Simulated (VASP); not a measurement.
## Lattice of MnPt3 across functionals and dispersion corrections

Which functional gives the lattice of MnPt3 as experiment finds it, and is a dearer one worth its cost? The levels: PBEsol, LDA, PBE, r2SCAN and PBEsol + D3(BJ). The start is a cell from a database of measured crystal structures.

Program: VASP 6.6.1. Level of theory: PBEsol, spin-polarised from a ferromagnetic start (one magnetic atom a cell); plane waves and PAW (Mn_pv, Pt), in the first sound run; inputs show where later runs differ. Results are calculated unless marked as measured.

Report form: the programs' logs are mostly left out.

### 1. The starting structure

Before any relaxation, the start is as follows. Symmetry: Pm-3m, No. 221, cubic system. Conventional cell: a = 3.900 Å, b = 3.900 Å, c = 3.900 Å, α = 90.00°, β = 90.00°, γ = 90.00°. Nearest to Mn lie 12 Pt at 2.76 Å. Pt has 4 Mn at 2.76 Å and 8 Pt at 2.76 Å nearest. Farther neighbours are not listed.

Coordinates:

```
Mn Pt
1.0
     3.90000    0.00000    0.00000
     0.00000    3.90000    0.00000
     0.00000    0.00000    3.90000
Mn Pt
1 3
Direct
  0.00000 0.00000 0.00000
  0.00000 0.50000 0.50000
  0.50000 0.00000 0.50000
  0.50000 0.50000 0.00000
```

### 2. Relaxation with PBEsol

The start need not lie at this functional's minimum. ISIF = 3 frees volume, shape and positions, and EDIFFG sets the threshold on forces and stress at which the search stops. PBEsol restores the gradient expansion of exchange and is tuned for the cells of solids.

Input file INCAR:

```
SYSTEM = MnPt3
PREC = Accurate
ENCUT = 520
EDIFF = 1E-06
NELM = 100
ISMEAR = -1
SIGMA = 0.05
LREAL = .FALSE.
ALGO = Normal
GGA = PS
NBANDS = 32
ISPIN = 2
MAGMOM = 4 0 0 0
LASPH = .TRUE.
LMAXMIX = 4
LORBIT = 11
LWAVE = .FALSE.
LCHARG = .FALSE.
KPAR = 2
IBRION = 2
NSW = 60
ISIF = 3
EDIFFG = -0.01
```

Input file POSCAR:

```
MnPt3
1.0
    3.9000000000      0.0000000000      0.0000000000
    0.0000000000      3.9000000000      0.0000000000
    0.0000000000      0.0000000000      3.9000000000
Mn Pt
1 3
Direct
    0.0000000000      0.0000000000      0.0000000000
    0.0000000000      0.5000000000      0.5000000000
    0.5000000000      0.0000000000      0.5000000000
    0.5000000000      0.5000000000      0.0000000000
```

Input file KPOINTS:

```
Automatic mesh
0
Gamma
5 5 5
0 0 0
```

PAW data sets: Mn_pv and Pt (PBE family, release 64).

Run with:

```bash
$ mpirun -np 2 vasp_std
```

It took 37 s on 2 MPI ranks of Intel Xeon 6975P-C (Granite Rapids), shared host; peak memory 0.38 GiB.

The cell holds one magnetic atom, so no antiferromagnetic order fits into it. The k-mesh is coarse for a metal. The PAW data sets were made with PBE, which is usual practice but a small mismatch for other functionals. The run keeps the 48 symmetry operations of its start, so it cannot find a distortion of lower symmetry.

Relaxation path:

```
step  energy less that of the first step (eV)  largest force (eV/Å)  pressure (GPa)  volume (Å³)
   1                                   0.0000                0.0000           -5.05        59.32
   2                                   0.0802                0.0000           13.02        55.40
   3                                  -0.0209                0.0000           -0.08        58.04
```

```
conventional cell, symmetrised  before  after  change
                         a (Å)   3.900  3.872  -0.7 %
                         b (Å)   3.900  3.872  -0.7 %
                         c (Å)   3.900  3.872  -0.7 %
              volume (Å³/atom)   14.83  14.51  -2.1 %
```

The relaxed structure:

```xyz
4
Lattice="3.8719 0.0000 0.0000 0.0000 3.8719 0.0000 0.0000 0.0000 3.8719" Properties=species:S:1:pos:R:3 pbc="T T T"
Mn    0.0000    0.0000    0.0000
Pt    0.0000    1.9359    1.9359
Pt    1.9359    0.0000    1.9359
Pt    1.9359    1.9359    0.0000
```

This step gave:

```
electrons                                         : 43
bands                                             : 32
irreducible k-points                              : 10
symmetry operations                               : 48
free energy (TOTEN)                               : -31.80 eV
energy at zero smearing                           : -31.78 eV
Fermi energy                                      : 10.59 eV
pressure                                          : -0.08253 GPa
moment of the cell, from the last line of the log : 4.089 μB
metallic                                          : yes
SCF cycles over all ionic steps                   : 39
```

Spin moment in the PAW sphere by atom:

```
atom  spin moment in the PAW sphere (μB)
 Mn1                                3.64
 Pt2                                0.11
 Pt3                                0.11
 Pt4                                0.11
```

It ends with forces that vanish by symmetry and a pressure of -0.08 GPa. The volume lies -2.1 % from that of the database's start, which holds the thermal and zero-point expansion of its experiment. The conventional cell has a = 3.872 Å. The largest moment is 3.64 μB.

### 3. Relaxation with LDA

This step: LDA, spin-polarised from a ferromagnetic start (one magnetic atom a cell); plane waves and PAW (Mn_pv, Pt) (VASP 6.6.1).

LDA, the lowest rung, knows the local density alone.

INCAR, as its differences from that of step 2:

```diff
@@ -9,3 +9,3 @@
 ALGO = Normal
-GGA = PS
+GGA = CA
 NBANDS = 32
```

POSCAR is that of step 2.

KPOINTS is that of step 2.

Run with:

```bash
$ mpirun -np 2 vasp_std
```

Run time: 35 s. Hardware: 2 MPI ranks; peak memory 0.35 GiB; 60 s of CPU time.

The PAW data sets were made with PBE, though LDA sets exist; this is a small mismatch.

Relaxation path:

```
step  energy less that of the first step (eV)  largest force (eV/Å)  pressure (GPa)  volume (Å³)
   1                                   0.0000                0.0000          -10.05        59.32
   2                                   0.4211                0.0000           33.90        51.69
   3                                  -0.0787                0.0000           -0.43        57.00
   4                                  -0.0788                0.0000           -0.07        56.92
```

```
conventional cell, symmetrised  before  after  change
                         a (Å)   3.900  3.847  -1.4 %
                         b (Å)   3.900  3.847  -1.4 %
                         c (Å)   3.900  3.847  -1.4 %
              volume (Å³/atom)   14.83  14.23  -4.0 %
```

The relaxed structure:

```
Mn Pt
1.0
     3.84676    0.00000    0.00000
     0.00000    3.84676    0.00000
     0.00000    0.00000    3.84676
Mn Pt
1 3
Cartesian
  0.0000 0.0000 0.0000
  0.0000 1.9234 1.9234
  1.9234 0.0000 1.9234
  1.9234 1.9234 0.0000
```

This step gave:

```
free energy (TOTEN)                               : -33.52 eV
energy at zero smearing                           : -33.50 eV
Fermi energy                                      : 10.84 eV
pressure                                          : -0.06872 GPa
moment of the cell, from the last line of the log : 3.959 μB
SCF cycles over all ionic steps                   : 48
```

Spin moment in the PAW sphere by atom:

```
atom  spin moment in the PAW sphere (μB)
 Mn1                                3.44
 Pt2                                0.13
 Pt3                                0.13
 Pt4                                0.13
```

It ends at 14.23 Å³/atom, -4.0 % from the start, with -0.07 GPa left. The conventional cell has a = 3.847 Å. The largest moment is 3.44 μB.

### 4. Relaxation with PBE

This step: PBE, spin-polarised from a ferromagnetic start (one magnetic atom a cell); plane waves and PAW (Mn_pv, Pt) (VASP 6.6.1).

PBE, the usual starting point, adds the gradient of the density.

INCAR, as its differences from that of step 3:

```diff
@@ -9,3 +9,3 @@
 ALGO = Normal
-GGA = CA
+GGA = PE
 NBANDS = 32
```

POSCAR is that of step 3.

KPOINTS is that of step 3.

Run with:

```bash
$ mpirun -np 2 vasp_std
```

Elapsed: 42 s, on 2 MPI ranks; peak memory 0.39 GiB.

Relaxation path:

```
step  energy less that of the first step (eV)  largest force (eV/Å)  pressure (GPa)  volume (Å³)
   1                                   0.0000                0.0000            4.69        59.32
   2                                   0.0402                0.0000           -7.37        63.13
   3                                  -0.0190                0.0000           -0.11        60.66
   4                                  -0.0190                0.0000            0.06        60.63
```

```
conventional cell, symmetrised  before  after  change
                         a (Å)   3.900  3.929  +0.7 %
                         b (Å)   3.900  3.929  +0.7 %
                         c (Å)   3.900  3.929  +0.7 %
              volume (Å³/atom)   14.83  15.16  +2.2 %
```

The relaxed structure:

```xyz
4
Lattice="3.9285 0.0000 0.0000 0.0000 3.9285 0.0000 0.0000 0.0000 3.9285" Properties=species:S:1:pos:R:3 pbc="T T T"
Mn    0.0000    0.0000    0.0000
Pt    0.0000    1.9643    1.9643
Pt    1.9643    0.0000    1.9643
Pt    1.9643    1.9643    0.0000
```

Spin moment in the PAW sphere by atom:

```
atom  spin moment in the PAW sphere (μB)
 Mn1                                3.80
 Pt2                                0.13
 Pt3                                0.13
 Pt4                                0.13
```

It ends at 15.16 Å³/atom, +2.2 % from the start, with 0.06 GPa left. The conventional cell has a = 3.929 Å. The largest moment is 3.80 μB.

### 5. Relaxation with r2SCAN

This step: r2SCAN, spin-polarised from a ferromagnetic start (one magnetic atom a cell); plane waves and PAW (Mn_pv, Pt) (VASP 6.6.1).

r2SCAN adds the kinetic-energy density, costs more than a GGA and is run with LASPH.

INCAR, as its differences from that of step 4:

```diff
@@ -9,3 +9,4 @@
 ALGO = Normal
-GGA = PE
+METAGGA = R2SCAN
+LASPH = .TRUE.
 NBANDS = 32
@@ -13,3 +14,2 @@
 MAGMOM = 4 0 0 0
-LASPH = .TRUE.
 LMAXMIX = 4
```

POSCAR is that of step 4.

KPOINTS is that of step 4.

Run with:

```bash
$ mpirun -np 2 vasp_std
```

It took 1.9 min on 2 MPI ranks; peak memory 0.41 GiB.

SCAN-type functionals tend to overstate the moments of itinerant magnets.

Step by step:

```
step  energy less that of the first step (eV)  largest force (eV/Å)  pressure (GPa)  volume (Å³)
   1                                   0.0000                0.0000            3.34        59.32
   2                                   0.0299                0.0000           -6.26        62.01
   3                                  -0.0084                0.0000            0.06        60.15
```

```
conventional cell, symmetrised  before  after  change
                         a (Å)   3.900  3.918  +0.5 %
                         b (Å)   3.900  3.918  +0.5 %
                         c (Å)   3.900  3.918  +0.5 %
              volume (Å³/atom)   14.83  15.04  +1.4 %
```

Final coordinates:

```xyz
4
Lattice="3.9181 0.0000 0.0000 0.0000 3.9181 0.0000 0.0000 0.0000 3.9181" Properties=species:S:1:pos:R:3 pbc="T T T"
Mn    0.0000    0.0000    0.0000
Pt    0.0000    1.9591    1.9591
Pt    1.9591    0.0000    1.9591
Pt    1.9591    1.9591    0.0000
```

Spin moment in the PAW sphere by atom:

```
atom  spin moment in the PAW sphere (μB)
 Mn1                                4.10
 Pt2                                0.22
 Pt3                                0.22
 Pt4                                0.22
```

It ends at 15.04 Å³/atom, +1.4 % from the start, with 0.06 GPa left. The conventional cell has a = 3.918 Å. The largest moment is 4.10 μB.

### 6. Relaxation with PBEsol + D3(BJ)

This step: PBEsol with D3(BJ), spin-polarised from a ferromagnetic start (one magnetic atom a cell); plane waves and PAW (Mn_pv, Pt) (VASP 6.6.1).

A dispersion term adds the long-range attraction that semilocal functionals lack. D3 with Becke-Johnson damping keeps a finite attraction at short range.

INCAR, as its differences from that of step 5:

```diff
@@ -9,4 +9,4 @@
 ALGO = Normal
-METAGGA = R2SCAN
-LASPH = .TRUE.
+GGA = PS
+IVDW = 12
 NBANDS = 32
@@ -14,2 +14,3 @@
 MAGMOM = 4 0 0 0
+LASPH = .TRUE.
 LMAXMIX = 4
```

POSCAR is that of step 5.

KPOINTS is that of step 5.

Run with:

```bash
$ mpirun -np 2 vasp_std
```

The job ended after 58 s (2 MPI ranks; peak memory 0.42 GiB).

Dispersion corrections of this kind ignore metallic screening and tend to overbind metals.

It ends at 14.11 Å³/atom, -4.9 % from the start, with -0.02 GPa left. The conventional cell has a = 3.836 Å. The largest moment is 3.58 μB. Against plain PBEsol, the dispersion term moves a by -0.9 %.

### 7. The cells as a table

This step: relaxed cells at several levels; plane waves and PAW (VASP 6.6.1).

This step runs nothing: it gathers the runs above.

Lengths are those of the conventional cell; cost is the wall time of each run, as given at its step, times its ranks, without the set-up around it. Results by level, by row:

```
          level  volume (Å³/atom)  change from the start (%)  a (Å)  largest site moment (μB)  cost (core minutes)
         PBEsol             14.51                       -2.1  3.872                     3.644                 1.23
            LDA             14.23                         -4  3.847                     3.445                 1.17
            PBE             15.16                        2.2  3.929                     3.796                  1.4
         r2SCAN             15.04                        1.4  3.918                       4.1                 3.73
PBEsol + D3(BJ)             14.11                       -4.9  3.836                     3.581                 1.93
```

### 8. What came out

```json
{
  "volume, PBEsol": "14.51 Å³/atom",
  "volume, LDA": "14.23 Å³/atom",
  "volume, PBE": "15.16 Å³/atom",
  "volume, r2SCAN": "15.04 Å³/atom",
  "volume, PBEsol + D3(BJ)": "14.11 Å³/atom"
}
```

For MnPt3 the levels give volumes between 14.11 Å³/atom (PBEsol + D3(BJ)) and 15.16 Å³/atom (PBE), a spread of 7.4 %, while the cost of the finished runs spans a factor of 3.2. Against the volume of the start, a cell from experiment, r2SCAN comes nearest (+1.4 %) and PBEsol + D3(BJ) lies farthest (-4.9 %); thermal expansion is in that cell alone. Within 2 % of it: r2SCAN. The costs hold the number of ionic steps as well as the price of the functional. SCAN-type functionals tend to overstate the moments of itinerant magnets. Adding D3(BJ) to PBEsol changes the volume by -2.8 % (a by -0.9 %). Pairwise corrections of the D and TS kind ignore the screening in a metal, so they may overbind here. Within 0.02 Å all end in space group Pm-3m; the runs can't lower the symmetry of the start. The k-sampling is coarse for a metal, so the Fermi level, moments, pressures and the shape of the cell carry errors. Only the typed magnetic starts were tried, so the magnetic ground state may differ and with it the other results. Spin-orbit coupling is left out. The largest site moment differs between levels, from 3.44 μB (LDA) to 4.10 μB (r2SCAN); larger moments and larger volumes go together in magnets, so the two can't be judged apart. Each is a single relaxation on the plane waves of the start cell, so larger changes of volume carry a basis-set error that was not tested here. Zero-point and thermal expansion are not included.

[Lines on the potential files, build, host, timing and source positions are cut from VASP's logs without a mark.]

[Logs are printed without paths, hosts, clocks, repeated set-up lines and the standing remarks that a program may print on its own settings, such as how far it seeks lower states.]

[Hosts, paths, dates, database ids (printed as entryN), source tags and the programs' standing remarks are cut or masked in the printed files.]

[A measured line is paired with the nearest computed mode of its activity, which favours agreement.]

[In band tables of VASP the shares of atoms and orbitals are scaled to a sum of 1 inside the atoms' spheres.]
